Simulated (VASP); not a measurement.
# RbCaH3 (Cmmm) in VASP: a series of runs, part 2 of 2

VASP 6.6.1. The steps go on from the part before.

## Step 4: Single point, r2SCAN (strain +0.0075 x Voigt [0, 0, 0, 1, 0, 0])

Input file POSCAR:

```
RbCaH3
1.0
    4.5470000000      0.0000000000      0.0000000000
    0.0000000000      4.5470000000      0.0170512500
    0.0000000000      0.0170512500      4.5470000000
Rb Ca H
1 1 3
Direct
    0.0000000000      0.0000000000      0.0000000000
    0.5000000000      0.5000000000      0.5000000000
    0.0000000000      0.5000000000      0.5000000000
    0.5000000000      0.0000000000      0.5000000000
    0.5000000000      0.5000000000      0.0000000000
```

Input file INCAR.step1:

```
SYSTEM = RbCaH3
PREC     = Accurate       ! precision mode
ENCUT    = 520            ! plane-wave cutoff, eV
ISMEAR   = 0              ! smearing method
SIGMA    = 0.05           ! smearing width, eV
LREAL    = .FALSE.        ! projectors in reciprocal space
LASPH    = .TRUE.         ! aspherical terms in the spheres
NELM     = 80             ! most SCF steps
NBANDS   = 19             ! bands
GGA      = PE             ! functional
ALGO     = Normal         ! electronic algorithm
EDIFF    = 1E-4           ! SCF threshold, eV
LWAVE    = .TRUE.         ! write WAVECAR
LCHARG   = .FALSE.        ! write CHGCAR
```

Input file INCAR.step2:

```
SYSTEM = RbCaH3
PREC     = Accurate       ! precision mode
ENCUT    = 520            ! plane-wave cutoff, eV
EDIFF    = 1E-7           ! SCF threshold, eV
ISMEAR   = 0              ! smearing method
SIGMA    = 0.05           ! smearing width, eV
LREAL    = .FALSE.        ! projectors in reciprocal space
LASPH    = .TRUE.         ! aspherical terms in the spheres
NELM     = 80             ! most SCF steps
ALGO     = Normal         ! electronic algorithm
ISIF     = 2              ! what is computed and relaxed
LWAVE    = .FALSE.        ! write WAVECAR
LCHARG   = .FALSE.        ! write CHGCAR
METAGGA  = R2SCAN         ! meta-GGA
LMIXTAU  = .TRUE.       
NBANDS   = 19             ! bands
ISTART   = 1
```

Input file KPOINTS:

```
Automatic mesh
0
G
  6 6 6
  0 0 0
```

Potentials or basis: VASP PAW PBE potentials, release 64 (Rb_sv, Ca_sv, H).

Run with:

```console
$ cat potpaw_PBE.64/Rb_sv/POTCAR potpaw_PBE.64/Ca_sv/POTCAR potpaw_PBE.64/H/POTCAR > POTCAR
$ cp INCAR.step1 INCAR
$ mpirun -np 1 vasp_std > vasp.out
$ cp INCAR.step2 INCAR
$ mpirun -np 1 vasp_std > vasp.out
```

OUTCAR:

```text
SYSTEM = RbCaH3
   PREC = Accurate
   ENCUT = 520
   EDIFF = 1E-7
   ISMEAR = 0
   LREAL = .FALSE.
   LASPH = .TRUE.
   NELM = 80
   ISIF = 2
   METAGGA = R2SCAN
   ISTART = 1

 ion  position               nearest neighbor table
   1  0.000  0.000  0.000-   3 3.20   3 3.20   4 3.22   4 3.22   5 3.22   5 3.22   4 3.22   5 3.22
                             4 3.22   5 3.22   3 3.23   3 3.23   2 3.93   2 3.93   2 3.93   2 3.93
   2  0.500  0.500  0.500-   1 3.93   1 3.93   1 3.93   1 3.93   1 3.95   1 3.95   1 3.95   1 3.95

   3  0.000  0.500  0.500-   1 3.20   1 3.20   1 3.23   1 3.23
   4  0.500  0.000  0.500-   1 3.22   1 3.22   1 3.22   1 3.22
   5  0.500  0.500  0.000-   1 3.22   1 3.22   1 3.22   1 3.22

  LATTYP: Found a base centered orthorhombic cell.
 ALAT       =     6.4063149591
 B/A-ratio  =     1.0075282309
 C/A-ratio  =     0.7097684127

  Lattice vectors:

 A1 = (   0.0000000000,  -0.0170512500,  -4.5470000000)
 A2 = (   0.0000000000,   4.5470000000,   0.0170512500)
 A3 = (   4.5470000000,   0.0000000000,   0.0000000000)

Analysis of symmetry for initial positions (statically):
=====================================================================
 Subroutine PRICEL returns:
 Original cell was already a primitive cell.

 Routine SETGRP: Setting up the symmetry group for a
 base centered orthorhombic supercell.

 Subroutine GETGRP returns: Found  8 space group operations
 (whereof  8 operations were pure point group operations)
 out of a pool of  8 trial point group operations.

The static configuration has the point symmetry D_2h.

Analysis of symmetry for dynamics (positions and initial velocities):
=====================================================================
 Subroutine PRICEL returns:
 Original cell was already a primitive cell.

 Routine SETGRP: Setting up the symmetry group for a
 base centered orthorhombic supercell.

 Subroutine GETGRP returns: Found  8 space group operations
 (whereof  8 operations were pure point group operations)
 out of a pool of  8 trial point group operations.

The dynamic configuration has the point symmetry D_2h.

 Subroutine INISYM returns: Found  8 space group operations
 (whereof  8 operations are pure point group operations),
 and found     1 'primitive' translations

----------------------------------------------------------------------------------------

                                     Primitive cell

  volume of cell :      94.0089

  direct lattice vectors                    reciprocal lattice vectors
     4.547000000  0.000000000  0.000000000     0.219925225  0.000000000  0.000000000
     0.000000000  4.547000000  0.017051250     0.000000000  0.219928318 -0.000824731
     0.000000000  0.017051250  4.547000000     0.000000000 -0.000824731  0.219928318

  length of vectors
     4.547000000  4.547031971  4.547031971     0.219925225  0.219929865  0.219929865

  position of ions in fractional coordinates (direct lattice)
     0.000000000  0.000000000  0.000000000
[... 35 lines left out ...]
 ===========================================

 Found     52 irreducible k-points:

 Following reciprocal coordinates:
            Coordinates               Weight
  0.000000  0.000000  0.000000      1.000000
  0.166667  0.000000  0.000000      2.000000
  0.333333  0.000000  0.000000      2.000000
  0.500000  0.000000  0.000000      1.000000
  0.000000  0.166667 -0.000000      4.000000
  0.166667  0.166667 -0.000000      8.000000
[... 16 lines left out ...]
  0.333333  0.333333  0.166667      8.000000
  0.500000  0.333333  0.166667      4.000000
 [... further k-points ...]
   k-points           NKPTS =     52   k-points in BZ     NKDIM =     52   number of bands    NBANDS=     19
   number of dos      NEDOS =    301   number of ions     NIONS =      5
   total plane-waves  NPLWV =  46656
   dimension x,y,z NGX =    36 NGY =   36 NGZ =   36
   dimension x,y,z NGXF=    72 NGYF=   72 NGZF=   72
   ions per type =               1   1   3
   NGX,Y,Z   is equivalent  to a cutoff of  13.16, 13.16, 13.16 a.u.
   NGXF,Y,Z  is equivalent  to a cutoff of  26.32, 26.32, 26.32 a.u.
 SYSTEM =  RbCaH3
   PREC   = accura    normal or accurate (medium, high low for compatibility)
   ISTART =      1    job   : 0-new  1-cont  2-samecut
   ICHARG =      0    charge: 1-file 2-atom 10-const
   ISPIN  =      1    spin polarized calculation?
   LNONCOLLINEAR =      F non collinear calculations
   LSORBIT =      F    spin-orbit coupling
   LASPH  =      T    aspherical Exc in radial PAW
   ENCUT  =  520.0 eV  38.22 Ry    6.18 a.u.   8.45  8.45  8.45*2*pi/ulx,y,z
   NELM   =     80;   NELMIN=  2; NELMDL=  0     # of ELM steps
   EDIFF  = 0.1E-06   stopping-criterion for ELM
   LREAL  =      F    real-space projection
   EDIFFG = 0.1E-05   stopping-criterion for IOM
   NSW    =      0    number of steps for IOM
   IBRION =     -1    ionic relax: 0-MD 1-quasi-New 2-CG
   NFREE  =      0    steps in history (QN), initial steepest desc. (CG)
   ISIF   =      2    stress and relaxation
   ISYM   =      2    0-nonsym 1-usesym 2-fastsym
   POTIM  = 0.5000    time-step for ionic-motion
   TEBEG  =    0.0;   TEEND  =   0.0 temperature during run
   PSTRESS=    0.0 pullay stress
   NELECT =      22.0000    total number of electrons
   NUPDOWN=      -1.0000    fix difference up-down
   EMIN   =  10.00;   EMAX   =-10.00  energy-range for DOS
   EFERMI =   0.00;   METHOD = LEGACY
   ISMEAR =     0;   SIGMA  =   0.05  broadening in eV -4-tet -1-fermi 0-gaus
   EFERMI_NEDOS =   21; number of points for ismear=-14 and -15
   IALGO  =     38    algorithm
   IMIX   =      4    mixing-type and parameters
     AMIX     =   0.40;   BMIX     =  1.00
     AMIX_MAG =   1.60;   BMIX_MAG =  1.00
  volume/ion in A,a.u.               =      18.80       126.88
  Fermi-wavevector in a.u.,A,eV,Ry     =   1.008849  1.906448 13.847685  1.017776
  Thomas-Fermi vector in A             =   2.141741
   LORBIT       =      0    0 simple, 1 ext, 2 COOP (PROOUT), +10 PAW based schemes
   METAGGA = R2SCAN    functional components
   LHFCALC =     F    Hartree Fock is set to
   AEXX    =    0.0000 exact exchange contribution
   IVDW    =     0    specifies the selected vdW correction
   LEPSILON=     F    determine dielectric tensor
   LRPA    =     F    only Hartree local field effects (RPA)
 non-spin polarized calculation
 Gauss-broadening in eV      SIGMA  =   0.05
  energy-cutoff  :      520.00
  volume of cell :       94.01
 maximum number of plane-waves:      2550
 NGX is ok and might be reduce to    36
   NGX = 17   NGY = 17   NGZ = 17

 number of electron      22.0000000 magnetization

 Free energy of the ion-electron system (eV)
  ---------------------------------------------------
  ext. energy  EPLUGINS =         0.00000000
  ---------------------------------------------------
  free energy    TOTEN  =       -33.78725820 eV

  energy without entropy =      -33.78725820  energy(sigma->0) =      -33.78725820

 E-fermi :  -1.2146     XC(G=0):  -8.1007

 val. band max:       -1.5633458880   @ k =   0.0000   0.5000   0.5000
 cond. band min:       2.1972132515   @ k =   0.0000   0.5000   0.5000
 fundamental gap:      3.7605591395
 Fermi energy:        -1.2145881412

 k-point     1 :       0.0000    0.0000    0.0000
  band No.  band energies     occupation
      1     -41.5270      2.00000
      2     -27.6934      2.00000
      3     -21.6624      2.00000
      4     -21.6595      2.00000
      5     -21.6566      2.00000
      6     -11.2063      2.00000
[... 505 lines left out ...]
      6     -11.3490      2.00000
[... 11 lines left out ...]
     18       7.2783      0.00000
     19       7.4999      0.00000

 [... further k-points ...]

------------------------ aborting loop because EDIFF is reached ----------------------------------------

  FORCE on cell =-STRESS in cart. coord.  units (eV):
  Direction    XX          YY          ZZ          XY          YZ          ZX
  --------------------------------------------------------------------------------------
  -------------------------------------------------------------------------------------
  Total       -0.2729102     -0.2729143     -0.2729143      0.0000000     -0.0838179      0.0000000
  in kB       -4.6511632     -4.6512335     -4.6512335      0.0000000     -1.4284951      0.0000000
  external PRESSURE =      -4.6512100 kB  Pullay stress =       0.0000000 kB

 VOLUME and BASIS-vectors are now :
 -----------------------------------------------------------------------------
  energy-cutoff  :      520.00
  volume of cell :       94.01
      direct lattice vectors                 reciprocal lattice vectors
     4.547000000  0.000000000  0.000000000     0.219925225  0.000000000  0.000000000
     0.000000000  4.547000000  0.017051250     0.000000000  0.219928318 -0.000824731
     0.000000000  0.017051250  4.547000000     0.000000000 -0.000824731  0.219928318

 POSITION                                       TOTAL-FORCE (eV/Angst)
 -----------------------------------------------------------------------------------
      0.00000      0.00000      0.00000         0.000000     -0.000000      0.000000
      2.27350      2.28203      2.28203         0.000000      0.000000      0.000000
      0.00000      2.28203      2.28203         0.000000     -0.000000      0.000000
      2.27350      0.00853      2.27350         0.000000     -0.000000      0.000000
      2.27350      2.27350      0.00853         0.000000     -0.000000      0.000000
 -----------------------------------------------------------------------------------
    total drift:                                0.000000      0.000000      0.000000

  FREE ENERGIE OF THE ION-ELECTRON SYSTEM (eV)
  ---------------------------------------------------
  free  energy   TOTEN  =       -33.7872581993 eV

  energy  without entropy=      -33.7872581993  energy(sigma->0) =      -33.78725820
```

Run time: 6.9 min. Hardware: 1 thread of Intel Xeon Platinum 8375C at 2.90GHz (Ice Lake), shared host; peak memory 0.28 GiB.

What came out:

* Free energy: -33.7873 eV
* Pressure: -0.5 GPa
* Band gap on the k mesh: 3.76 eV

Caveat: the cell differs from its parent crystal (strain +0.0075 x Voigt [0, 0, 0, 1, 0, 0]); the PAW data sets were made with another functional, which shifts forces and pressure a little.

## Step 5: Overview

```csv
cell,gap on the mesh (eV),pressure (GPa)
"a = 4.547 Å, angles 89.1, 90.0, 90.0°, 5 atoms",3.74,-0.5
"a = 4.547 Å, angles 88.7, 90.0, 90.0°, 5 atoms",3.72,-0.5
"a = 4.547 Å, angles 89.6, 90.0, 90.0°, 5 atoms",3.76,-0.5
```

Alike in all rows: task single point; level r2SCAN; potentials or basis VASP PAW PBE potentials, release 64 (Rb_sv, Ca_sv, H); no spin polarisation; k mesh 6 × 6 × 6; cutoff (eV) 520; smearing gaussian 0.05 eV.

Caveats: the PAW data sets were made with another functional, which shifts forces and pressure a little.

Total energies depend on the potentials used, so only differences within one code and one set of settings carry meaning.
